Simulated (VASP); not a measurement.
## LaSi2Ir2: does spin-orbit coupling change the cell?

Aim: relax LaSi2Ir2 with and without spin-orbit coupling. The starting structure is a computed structure from the Materials Project. The first relaxation on each setting starts from this cell expanded by 3 % in volume.

Calculated with VASP 6.6.1; Kohn-Sham DFT with plane waves and PAW; PBEsol and PBEsol + spin-orbit coupling.

## (1) Starting point

Symmetry: I4/mmm, No. 139, tetragonal system. Conventional cell: a = 4.130 Å, b = 4.130 Å, c = 10.347 Å, α = 90.00°, β = 90.00°, γ = 90.00°. Nearest to Ir lie 4 Si at 2.41 Å and 4 Ir at 2.92 Å and 4 La at 3.31 Å. Nearest to La lie 10 Si at 3.21 to 3.84 Å and 8 Ir at 3.31 Å. Si has 4 Ir at 2.41 Å and 5 Si at 2.67 to 3.85 Å and 5 La at 3.21 to 3.84 Å nearest. Farther neighbours are not listed.

## (2) Relaxation without spin-orbit coupling

This run starts from the cell of an earlier relaxation, which isn't shown; the restart sets up the plane waves anew.

Input file INCAR:

```
SYSTEM = LaSi2Ir2
PREC = Accurate
ENCUT = 450
EDIFF = 1E-06
NELM = 100
ISMEAR = 1
SIGMA = 0.15
LREAL = .FALSE.
ALGO = Normal
GGA = PS
NBANDS = 24
LASPH = .TRUE.
LORBIT = 11
LWAVE = .FALSE.
LCHARG = .FALSE.
KPAR = 8
IBRION = 2
NSW = 50
ISIF = 3
EDIFFG = -0.006
```

Input file POSCAR:

```
LaSi2Ir2
1.0
    0.0000000000     -4.1040423848      0.0000000000
   -4.1040423848      0.0000000000      0.0000000000
    2.0520211924     -2.0520211924     -5.1147595000
Ir La Si
2 1 2
Direct
    0.7500000000      0.7500000000      0.5000000000
    0.2500000000      0.2500000000      0.5000000000
    0.0000000000      0.0000000000      0.0000000000
    0.3736939447      0.6263060553      0.2526121106
    0.6263060553      0.3736939447      0.7473878894
```

Input file KPOINTS:

```
Automatic mesh
0
Gamma
6 6 6
0 0 0
```

PAW data sets: Ir, La and Si (PBE family, release 64).

On the command line:

```
$ mpirun -np 8 vasp_std
```

The program printed:

```text
[banner, memory and clock lines left out]
running    8 mpi-ranks, on    1 nodes
 distrk:  each k-point on    1 cores,    8 groups
 distr:  one band on    1 cores,    1 groups

 POSCAR found type information on POSCAR IrLaSi
 POSCAR found :  3 types and       5 ions
|                                                                             |
|           W    W    AA    RRRRR   N    N  II  N    N   GGGG   !!!           |
|           W    W   A  A   R    R  NN   N  II  NN   N  G    G  !!!           |
|           W    W  A    A  R    R  N N  N  II  N N  N  G       !!!           |
|           W WW W  AAAAAA  RRRRR   N  N N  II  N  N N  G  GGG   !            |
|           WW  WW  A    A  R   R   N   NN  II  N   NN  G    G                |
|           W    W  A    A  R    R  N    N  II  N    N   GGGG   !!!           |
|                                                                             |
|     For optimal performance we recommend to set                             |
|       NCORE = 2 up to number-of-cores-per-socket                            |
|     NCORE specifies how many cores store one orbital (NPAR=cpu/NCORE).      |
|     This setting can greatly improve the performance of VASP for DFT.       |
|     The default, NCORE=1 might be grossly inefficient on modern             |
|     multi-core architectures or massively parallel machines. Do your        |
|     Unfortunately you need to use the default for GW and RPA                |
|     calculations (for HF NCORE is supported but not extensively tested      |
|     yet).                                                                   |
|                                                                             |

|                                                                             |
|               ----> ADVICE to this user running VASP <----                  |
|                                                                             |
|     You enforced a specific xc type in the INCAR file but a different       |
|     [... a line on the potential file left out ...]
|     I HOPE YOU KNOW WHAT YOU ARE DOING!                                     |
|                                                                             |

 LDA part: xc-table for (Slater+PW92), standard interpolation
 POSCAR, INCAR and KPOINTS ok, starting setup
 FFT: planning ... GRIDC
 FFT: planning ... GRID_SOFT
 FFT: planning ... GRID
 WAVECAR not read
 entering main loop
       N       E                     dE             d eps       ncg     rms          rms(c)
DAV:   1     0.266873427380E+03    0.26687E+03   -0.13136E+04  1464   0.178E+03
DAV:   2     0.148861204324E+02   -0.25199E+03   -0.23542E+03  1656   0.344E+02
DAV:   3    -0.380350903795E+02   -0.52921E+02   -0.51161E+02  2352   0.140E+02
DAV:   4    -0.441634038625E+02   -0.61283E+01   -0.56952E+01  2568   0.477E+01
DAV:   5    -0.444785363214E+02   -0.31513E+00   -0.31341E+00  2144   0.107E+01    0.227E+01
DAV:   6    -0.425153907124E+02    0.19631E+01   -0.28492E+01  2576   0.415E+01    0.541E+00
DAV:   7    -0.419714186234E+02    0.54397E+00   -0.50912E+00  2304   0.204E+01    0.451E+00
DAV:   8    -0.419058849976E+02    0.65534E-01   -0.43404E-01  2344   0.443E+00    0.122E+00
DAV:   9    -0.418884071453E+02    0.17478E-01   -0.89204E-02  2560   0.282E+00    0.310E-01
DAV:  10    -0.418877384120E+02    0.66873E-03   -0.63683E-03  2056   0.599E-01    0.134E-01
DAV:  11    -0.418879481246E+02   -0.20971E-03   -0.11241E-03  2744   0.220E-01    0.659E-02
DAV:  12    -0.418880279548E+02   -0.79830E-04   -0.28324E-04  2312   0.968E-02    0.227E-02
DAV:  13    -0.418880429759E+02   -0.15021E-04   -0.60995E-05  2760   0.385E-02    0.169E-02
DAV:  14    -0.418880547395E+02   -0.11764E-04   -0.44607E-05  2064   0.340E-02    0.691E-03
DAV:  15    -0.418880569178E+02   -0.21782E-05   -0.12550E-05  2520   0.197E-02    0.485E-03
DAV:  16    -0.418880576796E+02   -0.76182E-06   -0.63699E-06  1936   0.142E-02
   1 F= -.41888058E+02 E0= -.41887128E+02  d E =-.418881E+02
 curvature:   0.00 expect dE= 0.000E+00 dE for cont linesearch  0.000E+00
 trial: gam= 0.00000 g(F)=  0.252E-07 g(S)=  0.164E-05 ort = 0.000E+00 (trialstep = 0.100E+01)
 search vector abs. value=  0.167E-05
 reached required accuracy - stopping structural energy minimisation
```

It took 11 s on 8 MPI ranks of Intel Xeon Platinum 8488C (Sapphire Rapids), shared host; peak memory 1.8 GiB.

Lines that name or quote the potential files are left out of all logs, and their timing lines are given in words.

From OUTCAR (step 2):

```text
ion  position               nearest neighbor table
   1  0.750  0.750  0.500-   4 2.41   5 2.41   4 2.41   5 2.41   2 2.90   2 2.90   2 2.90   2 2.90
                             3 3.28   3 3.28   3 3.28   3 3.28
   2  0.250  0.250  0.500-   4 2.41   5 2.41   4 2.41   5 2.41   1 2.90   1 2.90   1 2.90   1 2.90
                             3 3.28   3 3.28   3 3.28   3 3.28
   3  0.000  0.000  0.000-   5 3.18   5 3.18   4 3.18   4 3.18   5 3.18   5 3.18   4 3.18   4 3.18
                             1 3.28   1 3.28   2 3.28   1 3.28   2 3.28   2 3.28   2 3.28   1 3.28
   4  0.374  0.626  0.253-   2 2.41   1 2.41   2 2.41   1 2.41   5 2.58   3 3.18   3 3.18   3 3.18
                             3 3.18
   5  0.626  0.374  0.747-   2 2.41   1 2.41   2 2.41   1 2.41   4 2.58   3 3.18   3 3.18   3 3.18
                             3 3.18

  LATTYP: Found a body centered tetragonal cell.
 ALAT       =     4.1040423848
 C/A-ratio  =     2.4925471135

 Subroutine GETGRP returns: Found 16 space group operations
 (whereof 16 operations were pure point group operations)

The static configuration has the point symmetry D_4h.

 Found     30 irreducible k-points:

   k-points           NKPTS =     30   k-points in BZ     NKDIM =     30   number of bands    NBANDS=     24

   dimension x,y,z NGX =    28 NGY =   28 NGZ =   42
   dimension x,y,z NGXF=    56 NGYF=   56 NGZF=   84

   ENCUT  =  450.0 eV  33.07 Ry    5.75 a.u.   7.10  7.10 10.17*2*pi/ulx,y,z

   NELECT =      37.0000    total number of electrons

 k-points in reciprocal lattice and weights: Automatic mesh
   0.00000000  0.00000000  0.00000000       0.005
   0.16666667  0.00000000  0.00000000       0.037
   0.33333333  0.00000000  0.00000000       0.037
   0.50000000  0.00000000  0.00000000       0.019
   0.16666667  0.16666667  0.00000000       0.019
   0.33333333  0.16666667  0.00000000       0.074
   0.50000000  0.16666667  0.00000000       0.074
  -0.33333333  0.16666667 -0.00000000       0.074
  -0.16666667  0.16666667 -0.00000000       0.037
[...]
-0.16666667  0.16666667  0.33333333       0.019
   0.00000000  0.00000000  0.50000000       0.005

 average (electrostatic) potential at core
       1 -48.5286       2 -48.5286       3 -93.3974       4 -79.3069       5 -79.3069

 E-fermi :   9.9537

 k-point     1 :       0.0000    0.0000    0.0000
  band No.  band energies     occupation
    ...
     15       7.8453      2.00000
     16       8.6531      2.00000
     17       8.6531      2.00000
     18       8.6949      2.00000
     19       9.1110      2.00000
     20      10.4103     -0.00015
     21      11.4516     -0.00000
     22      11.4516     -0.00000
     23      12.5903     -0.00000
     24      12.5940     -0.00000

 k-point     2 :       0.1667    0.0000    0.0000
  band No.  band energies     occupation
    ...
     15       8.1071      2.00000
     16       8.2360      2.00000
     17       8.3472      2.00000
     18       8.4758      2.00000
     19       9.3102      2.00000
     20      10.6095     -0.00000
     21      11.0661     -0.00000
     22      11.4255     -0.00000
     23      12.6308     -0.00000
     24      12.6628     -0.00000

 k-point     3 :       0.3333    0.0000    0.0000
  band No.  band energies     occupation
    ...
     14       7.2112      2.00000
     15       7.3762      2.00000
     16       7.5157      2.00000
     17       7.6177      2.00000
     18       8.4886      2.00000
     19      10.0833     -0.00914
     20      10.1295     -0.06998
     21      11.7622     -0.00000
     22      11.8389     -0.00000
     23      12.7408     -0.00000
    ...

  Total       -0.0076529     -0.0076529     -0.0072686      0.0000000      0.0000000     -0.0000000
  in kB       -0.1423268     -0.1423268     -0.1351802      0.0000000      0.0000000     -0.0000000
  external PRESSURE =      -0.1399446 kB  Pullay stress =       0.0000000 kB

  energy-cutoff  :      450.00
  volume of cell :       86.15
      direct lattice vectors                 reciprocal lattice vectors
     0.000000000 -4.104042385  0.000000000     0.000000000 -0.243662201  0.097756307
    -4.104042385  0.000000000  0.000000000    -0.243662201  0.000000000 -0.097756307
     2.052021192 -2.052021192 -5.114759500     0.000000000  0.000000000 -0.195512614

 POSITION                                       TOTAL-FORCE (eV/Angst)
 -----------------------------------------------------------------------------------
     -2.05202     -4.10404     -2.55738         0.000000      0.000000      0.000000
      0.00000     -2.05202     -2.55738        -0.000000     -0.000000      0.000000
      0.00000      0.00000      0.00000        -0.000000      0.000000      0.000000
     -2.05202     -2.05202     -1.29205        -0.000000      0.000000      0.000511
      0.00000     -4.10404     -3.82271         0.000000     -0.000000     -0.000511
 -----------------------------------------------------------------------------------
    total drift:                               -0.000000     -0.000000     -0.000000

  FREE ENERGIE OF THE ION-ELECTRON SYSTEM (eV)
  ---------------------------------------------------
  free  energy   TOTEN  =       -41.8880576796 eV

  energy  without entropy=      -41.8852686821  energy(sigma->0) =      -41.88712801

 reached required accuracy - stopping structural energy minimisation

 total charge
# of ion       s       p       d       f       tot
--------------------------------------------------
    1        0.666   0.706   7.171   0.000   8.543
    2        0.666   0.706   7.171   0.000   8.543
    3        2.039   5.647   0.784   0.151   8.620
    4        0.740   0.901   0.000   0.000   1.641
    5        0.740   0.901   0.000   0.000   1.641
--------------------------------------------------
tot          4.851   8.860  15.127   0.151  28.989

[... 3 further parts left out ...]
```

CONTCAR:

```
LaSi2Ir2
   1.00000000000000
     0.0000000000000000   -4.1040423847999996    0.0000000000000000
    -4.1040423847999996    0.0000000000000000    0.0000000000000000
     2.0520211923999998   -2.0520211923999998   -5.1147594999999999
  Ir              La              Si
     2     1     2
Direct
     0.7500000000000000    0.7500000000000000    0.5000000000000000
     0.2500000000000000    0.2500000000000000    0.5000000000000000
     0.0000000000000000    0.0000000000000000    0.0000000000000000
     0.3736939447000012    0.6263060552999988    0.2526121105999977
     0.6263060552999988    0.3736939447000012    0.7473878894000023
```

This run has no spin polarisation. Its electron count is odd, so without a moment it is a metal by construction. The run shows no gap at this level; if that holds and bands cross the Fermi level widely, this k-mesh is coarse for it. The PAW data sets were made with PBE, which is usual practice but a small mismatch for other functionals. The run keeps the 16 symmetry operations of its start, so it cannot find a distortion of lower symmetry.

Without spin-orbit coupling the relaxed cell holds 17.230 Å³ an atom, with a = 4.104 Å and c = 10.230 Å.

## (3) Relaxation with spin-orbit coupling

Against step 2 the input has LNONCOLLINEAR = .TRUE., MAGMOM = 0 0 0 0 0 0 0 0 0 0 0 0 0 0 0, GGA_COMPAT = .FALSE. and LSORBIT = .TRUE. (also changed: NBANDS and LMAXMIX). This run starts from the cell of an earlier relaxation, which isn't shown; the restart sets up the plane waves anew.

INCAR, as its differences from that of step 2:

```diff
@@ -10,4 +10,9 @@
 GGA = PS
-NBANDS = 24
+LNONCOLLINEAR = .TRUE.
+MAGMOM = 0 0 0 0 0 0 0 0 0 0 0 0 0 0 0
+NBANDS = 48
+GGA_COMPAT = .FALSE.
 LASPH = .TRUE.
+LSORBIT = .TRUE.
+LMAXMIX = 6
 LORBIT = 11
```

Input file POSCAR:

```
LaSi2Ir2
1.0
    0.0000000000     -4.1041890647      0.0000000000
   -4.1041890647      0.0000000000      0.0000000000
    2.0520945324     -2.0520945324     -5.1113280076
Ir La Si
2 1 2
Direct
    0.7500000000      0.7500000000      0.5000000000
    0.2500000000      0.2500000000      0.5000000000
    0.0000000000      0.0000000000      0.0000000000
    0.3740916461      0.6259083539      0.2518167078
    0.6259083539      0.3740916461      0.7481832922
```

KPOINTS is that of step 2.

On the command line:

```
$ mpirun -np 8 vasp_ncl
```

The program printed:

```text
[banner, memory and clock lines left out]
running    8 mpi-ranks, on    1 nodes
[...]
[... a notice as in an earlier step ...]

 [... a notice as in an earlier step ...]

 LDA part: xc-table for (Slater+PW92), standard interpolation
 POSCAR, INCAR and KPOINTS ok, starting setup
[...]
entering main loop
       N       E                     dE             d eps       ncg     rms          rms(c)
DAV:   1     0.326878354658E+03    0.32688E+03   -0.12729E+04  2896   0.184E+03
DAV:   2     0.370445308463E+02   -0.28983E+03   -0.26595E+03  3192   0.394E+02
DAV:   3    -0.324355427868E+02   -0.69480E+02   -0.65151E+02  3904   0.183E+02
DAV:   4    -0.441471975541E+02   -0.11712E+02   -0.11114E+02  5328   0.719E+01
[...]
DAV:  15    -0.428785425278E+02   -0.53692E-05   -0.20825E-05  5528   0.244E-02    0.870E-03
DAV:  16    -0.428785450629E+02   -0.25351E-05   -0.95982E-06  4912   0.155E-02    0.491E-03
DAV:  17    -0.428785454669E+02   -0.40400E-06   -0.67199E-06  4176   0.142E-02
   1 F= -.42878545E+02 E0= -.42877411E+02  d E =-.428785E+02  mag=    -0.0000    -0.0000    -0.0000
[...]
reached required accuracy - stopping structural energy minimisation
```

Run time: 43 s. Hardware: 8 MPI ranks; peak memory 3.4 GiB; 5.7 min of CPU time.

OUTCAR, selected parts (step 3):

```text
  Total       -0.0087882     -0.0087882     -0.0047750      0.0000000     -0.0000000      0.0000000
  in kB       -0.1635395     -0.1635395     -0.0888573      0.0000000     -0.0000000      0.0000000
  external PRESSURE =      -0.1386454 kB  Pullay stress =       0.0000000 kB

 POSITION                                       TOTAL-FORCE (eV/Angst)
 -----------------------------------------------------------------------------------
     -2.05209     -4.10419     -2.55566         0.000000     -0.000000      0.000000
      0.00000     -2.05209     -2.55566        -0.000000      0.000000      0.000000
      0.00000      0.00000      0.00000        -0.000000      0.000000      0.000000
     -2.05209     -2.05209     -1.28712         0.000000     -0.000000     -0.004158
      0.00000     -4.10419     -3.82421        -0.000000      0.000000      0.004158
 -----------------------------------------------------------------------------------
    total drift:                                0.000000     -0.000000      0.000000

  FREE ENERGIE OF THE ION-ELECTRON SYSTEM (eV)
  ---------------------------------------------------
  free  energy   TOTEN  =       -42.8785454669 eV

  energy  without entropy=      -42.8751416436  energy(sigma->0) =      -42.87741086

 magnetization (x)
# of ion       s       p       d       f       tot
--------------------------------------------------
    1        0.000   0.000   0.000   0.000   0.000
    2        0.000   0.000   0.000   0.000   0.000
    3       -0.000   0.000   0.000   0.000  -0.000
    4        0.000   0.000   0.000   0.000   0.000
    5        0.000   0.000   0.000   0.000   0.000
--------------------------------------------------
tot         -0.000   0.000   0.000   0.000   0.000

 magnetization (y)
# of ion       s       p       d       f       tot
--------------------------------------------------
    1        0.000   0.000   0.000   0.000   0.000
    2        0.000   0.000  -0.000   0.000  -0.000
    3        0.000   0.000   0.000  -0.000  -0.000
    4        0.000   0.000   0.000   0.000   0.000
    5        0.000   0.000   0.000   0.000   0.000
--------------------------------------------------
tot          0.000   0.000   0.000  -0.000   0.000

 magnetization (z)
# of ion       s       p       d       f       tot
--------------------------------------------------
    1        0.000   0.000   0.000   0.000   0.000
    2        0.000   0.000   0.000   0.000   0.000
    3       -0.000  -0.000  -0.000  -0.000  -0.000
    4        0.000   0.000   0.000   0.000   0.000
    5        0.000   0.000   0.000   0.000   0.000
--------------------------------------------------
tot         -0.000  -0.000  -0.000  -0.000  -0.000

[... 1 part as in an earlier step ...]

[... 3 further parts left out ...]
[key lines of the parts left out:]
E-fermi :   9.9569
```

With spin-orbit coupling the relaxed cell holds 17.219 Å³ an atom, with a = 4.104 Å and c = 10.223 Å.

## (4) The runs compared

| run | volume (Å³/atom) | a (Å) | c (Å) | pressure left (GPa) | core minutes |
| --- | --- | --- | --- | --- | --- |
| without spin-orbit coupling | 17.23 | 4.104 | 10.2295 | -0.014 | 12.7 |
| with spin-orbit coupling | 17.219 | 4.1042 | 10.2227 | -0.014 | 41.1 |

Core minutes are wall time times ranks, summed over the relaxations behind a row (those for a bulk modulus apart), on shared hosts.

## (5) What came out

```json
{
 "volume without spin-orbit coupling": "17.230 Å³/atom",
 "volume with spin-orbit coupling": "17.219 Å³/atom"
}
```

**Reading.** The run with spin-orbit coupling gives a volume -0.06 % from the one without (a +0.00 % and c -0.07 %). The relaxations stop with -0.014 and -0.014 GPa left; at a bulk modulus of 50 GPa, to name a scale, that difference alone shifts the volume by 0.00 %. The k mesh isn't tested here. GGA_COMPAT also differs between the two, which alone can make a change this small. Further runs on this material are not shown.

[Lines on the potential files, build, host, timing and source positions are cut from VASP's logs without a mark.]

[Logs are printed without paths, hosts, clocks, repeated set-up lines and the standing remarks that a program may print on its own settings, such as how far it seeks lower states.]

[Hosts, paths, dates, database ids (printed as entryN), source tags and the programs' standing remarks are cut or masked in the printed files.]
